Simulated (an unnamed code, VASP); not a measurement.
# La2O3 in two plane-wave programs

Aim: how closely do two programs agree when they are given the same cell, functional and k mesh? The cell is taken from a series of runs on this material, whose earlier steps may have relaxed, scaled, displaced or heated it; both programs get it as it stands.

Main program and level: unnamed code; plane waves, with VASP 6.6.1 beside it; LDA.

### 1. Set-up

Symmetry: P-3m1, No. 164, trigonal system. Conventional cell: a = 3.961 Å, b = 3.961 Å, c = 5.786 Å, α = 90.00°, β = 90.00°, γ = 120.00°. Nearest to O lie 4 La at 2.37 Å. O has 6 La at 2.68 Å nearest. Nearest to La lie 7 O at 2.37 to 2.68 Å. Farther neighbours and most contacts between anions are not listed.

### 2. The unnamed code: zone-centre phonons, LDA

The unnamed code runs on its PAW soft_1 files.

Second derivatives magnify differences that forces hide, and they need a tight electronic threshold.

Input file input.yaml:

```yaml
crystal:
  lattice:
    - [3.9607686785, 0.0, 0.0]
    - [-1.9803843392, 3.4301262941, 0.0]
    - [0.0, 0.0, 5.7859192283]
  atoms:
    - { symbol: O, position: [0.6666666667, 0.3333333333, 0.3487425562] }
    - { symbol: O, position: [0.3333333333, 0.6666666667, 0.6512574438] }
    - { symbol: O, position: [0.0, 0.0, 0.0] }
    - { symbol: La, position: [0.6666666667, 0.3333333333, 0.7577354574] }
    - { symbol: La, position: [0.3333333333, 0.6666666667, 0.2422645426] }
kpoints:
  mp_grid: { grid: [9, 9, 4] }
hamiltonian:
  xc: lda
  pseudopotentials: { kind: paw, paw: { folder: soft_1 }, xc_functional: pbe }
scf:
  occupations: { method: fixed }
output:
  eigenvalues: true
phonons:
  method: dfpt
  dielectric: true
  rigid_motions: translations
```

The run is started by

```
$ dft run input.yaml --threads 8 --pin off --max-ram 16384MiB --backend cpu --events-out ev --progress --plain --runs-dir out
```

Numbers of over 12 decimals in the logs are rounded to 6 here.

Output:

```text
Engine: dft, aarch64-unknown-linux-gnu
Pseudopotentials: kind: paw
Pseudopotential: O, paw, valence charge 6, recommended cutoff 420 eV (normal), soft_1/O.paw
Pseudopotential: La, paw, valence charge 11, recommended cutoff 420 eV (normal), soft_1/La.paw
Functional definition: SPW92
  exchange = slater_x
  correlation = pw_c
Crystal: 5 atoms, lattice volume = 78.607 Å³
Basis set: ecut = 420 eV, 1555 PW (Γ), exchange–correlation on 54×54×80 points (8 copies of the dense FFT grid, shifted against one another)
Bands: 25, of which v1, the nominal top of the filled ones, is band 20 counted from 1 (19 counted from 0)
Symmetry: 12 space group operations
k-points: 95 of 324 (irreducible under 2 space group operations, time reversal used)
Non-local potential: O, projectors of the file, l = 0: 2, l = 1: 2, l = 2: 1
Non-local potential: La, projectors of the file, l = 0: 3, l = 1: 2, l = 2: 2, l = 3: 3
PAW form: soft (Blöchl's): semilocal exchange-correlation on the pseudo side does not see the compensation charge
PAW frozen core: O, regenerated for the run's functional, and the local potential with it (the file was generated under x = pbe(κ = 0.804, μ = 0.219515), c = pbe(β = 0.066725))
PAW frozen core: La, regenerated for the run's functional, and the local potential with it (the file was generated under x = pbe(κ = 0.804, μ = 0.219515), c = pbe(β = 0.066725))
PAW one-centre angular grid: O, 110 points (default); XC on 64 Gauss nodes
PAW one-centre angular grid: La, 590 points (default); XC on 64 Gauss nodes
Initial density: superposition of atomic densities (chi_scale 0.1, normalization cell, long waves kept (reshape's long-wave potential 0.02 eV rms))
Initial wavefunctions: pseudopotential atomic-orbital guess
Functional: x = slater, c = lda
SCF iter   1: F=—  HF=-13829.026249 eV  |F-HF|=—  |Δ(HF+E_count)|=         —  Δρ=7.25e-2  dr2=3.85e0  ethr=3.10e-3  ⟨swp⟩=3.9  Hψ=9491  notcnv=0  defer=173
preconditioner: auto → Resta (q_TF=auto, 2.438 Å⁻¹)  ε∞=5.8  [insulator: Δε(μ)=2.815 eV  Ē_g=11.501 eV  n_scr=22 (ndim 8)  ℏωp=25.1 eV  f_vac=0.000  ε∞_Penn≈5.8]
SCF iter   2: F=—  HF=-13828.447754 eV  |F-HF|=—  |Δ(HF+E_count)|=   5.78e-1  Δρ=3.39e-2  dr2=1.08e0  ethr=3.10e-3  ⟨swp⟩=5.1  Hψ=6588  notcnv=0  defer=176
SCF iter   3: F=—  HF=-13828.313574 eV  |F-HF|=—  |Δ(HF+E_count)|=   1.34e-1  Δρ=1.59e-2  dr2=2.77e-1  ethr=2.69e-3  ⟨swp⟩=2.1  Hψ=4018  notcnv=0  defer=151
SCF iter   4: F=—  HF=-13828.269891 eV  |F-HF|=—  |Δ(HF+E_count)|=   4.37e-2  Δρ=5.17e-3  dr2=2.67e-2  ethr=6.93e-4  ⟨swp⟩=4.2  Hψ=4399  notcnv=0  defer=265
SCF iter   5: F=—  HF=-13828.267193 eV  |F-HF|=—  |Δ(HF+E_count)|=   2.70e-3  Δρ=3.70e-3  dr2=1.03e-2  ethr=6.67e-5  ⟨swp⟩=4.7  Hψ=4416  notcnv=0  defer=282
SCF iter   6: F=—  HF=-13828.265964 eV  |F-HF|=—  |Δ(HF+E_count)|=   1.23e-3  Δρ=1.10e-3  dr2=1.01e-3  ethr=2.56e-5  ⟨swp⟩=2.6  Hψ=3538  notcnv=0  defer=282
SCF iter   7: F=—  HF=-13828.266248 eV  |F-HF|=—  |Δ(HF+E_count)|=   2.84e-4  Δρ=2.26e-4  dr2=4.33e-5  ethr=2.52e-6  ⟨swp⟩=3.1  Hψ=3934  notcnv=0  defer=282
SCF iter   8: F=—  HF=-13828.266257 eV  |F-HF|=—  |Δ(HF+E_count)|=   8.67e-6  Δρ=2.97e-5  dr2=8.20e-7  ethr=1.08e-7  ⟨swp⟩=2.1  Hψ=3550  notcnv=0  defer=277
SCF iter   9: F=—  HF=-13828.266257 eV  |F-HF|=—  |Δ(HF+E_count)|=   3.99e-8  Δρ=5.70e-6  dr2=2.54e-8  ethr=2.05e-9  ⟨swp⟩=2.1  Hψ=4144  notcnv=0  defer=261
SCF iter  10: F=—  HF=-13828.266257 eV  |F-HF|=—  |Δ(HF+E_count)|=   2.19e-9  Δρ=9.75e-7  dr2=7.03e-10  ethr=6.34e-11  ⟨swp⟩=2.4  Hψ=4008  notcnv=0  defer=261
SCF iter  11: F=-13828.266257 eV  HF=-13828.266257 eV  |F-HF|=4.18e-11  |Δ(HF+E_count)|=  1.56e-10  Δρ=3.17e-7  dr2=6.28e-11  ethr=1.00e-12  ⟨swp⟩=18.9  Hψ=20062  notcnv=0
SCF 1 converged in 11 iterations: F = -13828.266257 eV  dr2 = 6.28e-11
  greatest PAW one-centre occupation: 0.972 electrons in one spin orbital (limit 2), on the La atom at site 4 (counted from 0), in its partial waves of l = 0
NSCF: frozen V_eff on 4 k-points
DFPT response loops at Γ: preconditioner auto → Resta (q_TF=auto, 2.438 Å⁻¹)  ε∞=4.1 (no band partly filled); β = 1.00, the filter's whole step (`scf.mixing.beta` (0.50) is not read by the response loops at its default; to damp them type it under 1.00, their step now; it binds the ground state too); Broyden in place of MSR1
── the response to a field inside a basis, on 10×10×4 k-points: an SCF that follows is theirs, and a resumed run solves both again ──
Bands: 21, of which v1, the nominal top of the filled ones, is band 20 counted from 1 (19 counted from 0)
k-points: 110 of 400 (irreducible under 4 space group operations)
Initial density: handed on by an earlier stage of this run
Initial wavefunctions: pseudopotential atomic-orbital guess (no wavefunctions were taken with the density)
Eigensolver: Dense (110 Hₖ)
SCF iter   1: F=—  HF=-13828.260492 eV  |F-HF|=—  |Δ(HF+E_count)|=         —  Δρ=3.73e-4  dr2=2.18e-5  ethr=1.00e-1
preconditioner: auto → Resta (q_TF=auto, 2.438 Å⁻¹)  ε∞=5.5  [insulator: Δε(μ)=3.673 eV  Ē_g=11.796 eV  n_scr=22 (ndim 8)  ℏωp=25.1 eV  f_vac=0.020  ε∞_Penn≈5.5]
SCF iter   2: F=—  HF=-13828.260486 eV  |F-HF|=—  |Δ(HF+E_count)|=   6.39e-6  Δρ=1.55e-4  dr2=8.49e-6  ethr=5.45e-8
SCF iter   3: F=—  HF=-13828.260484 eV  |F-HF|=—  |Δ(HF+E_count)|=   1.68e-6  Δρ=8.27e-5  dr2=9.81e-7  ethr=2.12e-8
SCF iter   4: F=-13828.260484 eV  HF=-13828.260484 eV  |F-HF|=3.06e-8  |Δ(HF+E_count)|=   3.32e-7  Δρ=7.48e-6  dr2=3.73e-8  ethr=2.45e-9
SCF 1 converged in 4 iterations: F = -13828.260484 eV  dr2 = 3.73e-8
DFPT response loops at Γ: preconditioner auto → Resta (q_TF=auto, 2.438 Å⁻¹)  ε∞=4.0 (no band partly filled); β = 1.00, the filter's whole step (`scf.mixing.beta` (0.50) is not read by the response loops at its default; to damp them type it under 1.00, their step now; it binds the ground state too); Broyden in place of MSR1
SCF converged after 11 iterations
Free energy (F): -13828.266257 eV
Harris-Foulkes:  -13828.266257 eV  (|F-HF|=4.18e-11)
Internal energy: -13828.266257 eV  (E = F + TS)
E sigma→0 (E₀):  -13828.266257 eV
Fermi energy:    9.885220 eV
--- Per-component energies (eV) ---
  E_band       = 0.653763
  E_kinetic    = 879.772911
  E_local      = -1443.246960  (includes V_loc(G=0)·N_el)
  E_nonlocal   = 344.597034
  E_hartree    = 535.885561
  E_xc         = -498.939144
  E_vxc        = -566.381331  (∫ρ·V_xc dr)
  E_paw        = -10943.060016  (= ΣΔE_a)
  E_vpaw       = -285.861145  (= ΣTr[D̂ρ^β])
  E_aug_tail   = 0.002344  (compensation charges beyond the density's cutoff)
  E_ewald      = -2704.212403
  E_core_change = 0.934417  (= ΣΔE_core)
  E_smearing   = -0.000000  (= −TS)
  E_closure    = 0.000000  (closes the sum)
  Σ components = -13828.266257   (vs F -13828.266257, Δ=0.00e0)
--- Band table (eV; the first three rows and the last of 95) ---
  k-point 0: bands = [... 16 lower, 8.0822, 9.3966, 9.3966, 9.6343, 14.0554, 14.0875, 14.0875, 15.1894, ... 1 higher]
  k-point 1: bands = [... 16 lower, 8.5388, 9.2930, 9.4773, 9.4773, 14.2022, 14.2022, 14.2185, 15.0898, ... 1 higher]
  k-point 2: bands = [... 16 lower, 8.6011, 9.0199, 9.5717, 9.5717, 14.3121, 14.3121, 14.4341, 14.9984, ... 1 higher]
  k-point 94: bands = [... 16 lower, 9.0605, 9.1804, 9.5430, 9.7714, 14.2996, 14.5067, 14.6146, 14.9867, ... 1 higher]
--- Phonons (Γ-DFPT): 6 representative perturbations + reference, on 95 of 324 k-points (Σ response iterations 23) ---
  k mesh reduced under 2 symmetry operations, with k and −k counted as one. Each operation leaves every solved perturbation unchanged. A smaller set is not considered because the run solves the response to a homogeneous field
  ASR residual: 3.418e-4 → 0.000e0 eV/Å²; symmetrization residual: 1.681e-6 eV/Å²
  ASR residual per site (eV/Å²): 1.66e-4 1.66e-4 3.42e-4 2.21e-5 2.21e-5
  Γ frequencies (cm⁻¹): 0.00 0.00 0.00 107.90 107.90 191.32 191.32 203.33 203.59 361.42 361.42 385.31 385.31 386.19 441.41
  ε∞ (high-frequency dielectric tensor):
        4.930391     0.000000    -0.000000
        0.000000     4.930391     0.000000
       -0.000000     0.000000     4.962500
  ε⁰ (static dielectric tensor: ions relaxed, cell fixed):
       27.482661    -0.000000     0.000000
       -0.000000    27.482661     0.000000
        0.000000     0.000000    25.713287
  ε⁰ − ε∞ (ionic part):
       22.552270    -0.000000     0.000000
       -0.000000    22.552270     0.000000
        0.000000     0.000000    20.750788
  softest optical mode at Γ: 107.90 cm⁻¹; the repairs (sum rule, projections) moved no ω² at Γ by more than (2.50 cm⁻¹)²
  Born effective charges Z* (e; rows j = field, columns β = displacement):
    site 0:
        -2.78685   -0.00000   -0.00000
        -0.00000   -2.78685    0.00000
         0.00000   -0.00000   -2.70151
    site 1:
        -2.78685   -0.00000   -0.00000
        -0.00000   -2.78685    0.00000
         0.00000   -0.00000   -2.70151
    site 2:
        -2.80480   -0.00000    0.00000
        -0.00000   -2.80480    0.00000
        -0.00000    0.00000   -2.48900
    site 3:
         4.18925    0.00000   -0.00000
         0.00000    4.18925   -0.00000
        -0.00000   -0.00000    3.94601
    site 4:
         4.18925    0.00000    0.00000
         0.00000    4.18925   -0.00000
        -0.00000   -0.00000    3.94601
  Z* charge neutrality: 1.136e-3 e pre-enforcement
  solved inside a basis spanned on kpoints, on 10×10×4 k-points, its susceptibility summed on 12×12×8: ε∞ is read to err by 1.3e-2, Z* by 1.4e-2 e (field_mesh: kpoints solves on kpoints); Z* is corrected for what the basis lacks
  optical modes at Γ without the LO–TO term, one row a degenerate level:
      ω (cm⁻¹)  modes    IR ((D/Å)²/amu)
[...]
optical modes at Γ + LO–TO along q̂ = [1.0000, 0.0000, 0.0000]:
      ω (cm⁻¹)  modes    IR ((D/Å)²/amu)
[...]
optical modes at Γ + LO–TO along q̂ = [0.0000, 1.0000, 0.0000]:
      ω (cm⁻¹)  modes    IR ((D/Å)²/amu)
[...]
optical modes at Γ + LO–TO along q̂ = [0.0000, 0.0000, 1.0000]:
      ω (cm⁻¹)  modes    IR ((D/Å)²/amu)
        107.90      2             0.0000
        191.32      2            53.7213
        203.33      1             0.0000
        361.42      2            25.4241
        385.31      2             0.0000
        386.19      1             0.0000
        388.01      1             6.9375
        527.20      1            28.2164
```

The job ended after 1.7 min (8 threads of Arm Neoverse N1, shared host; peak memory 1.2 GiB).

(Continued in part 2 of 3.)

[Lines on the potential files, build, host, timing and source positions are cut from VASP's logs without a mark.]

[Logs are printed without paths, hosts, clocks, repeated set-up lines and the standing remarks that a program may print on its own settings, such as how far it seeks lower states.]

[Hosts, paths, dates, database ids (printed as entryN), source tags and the programs' standing remarks are cut or masked in the printed files.]

[VASP runs that did not converge can be left out without a line of their own.]
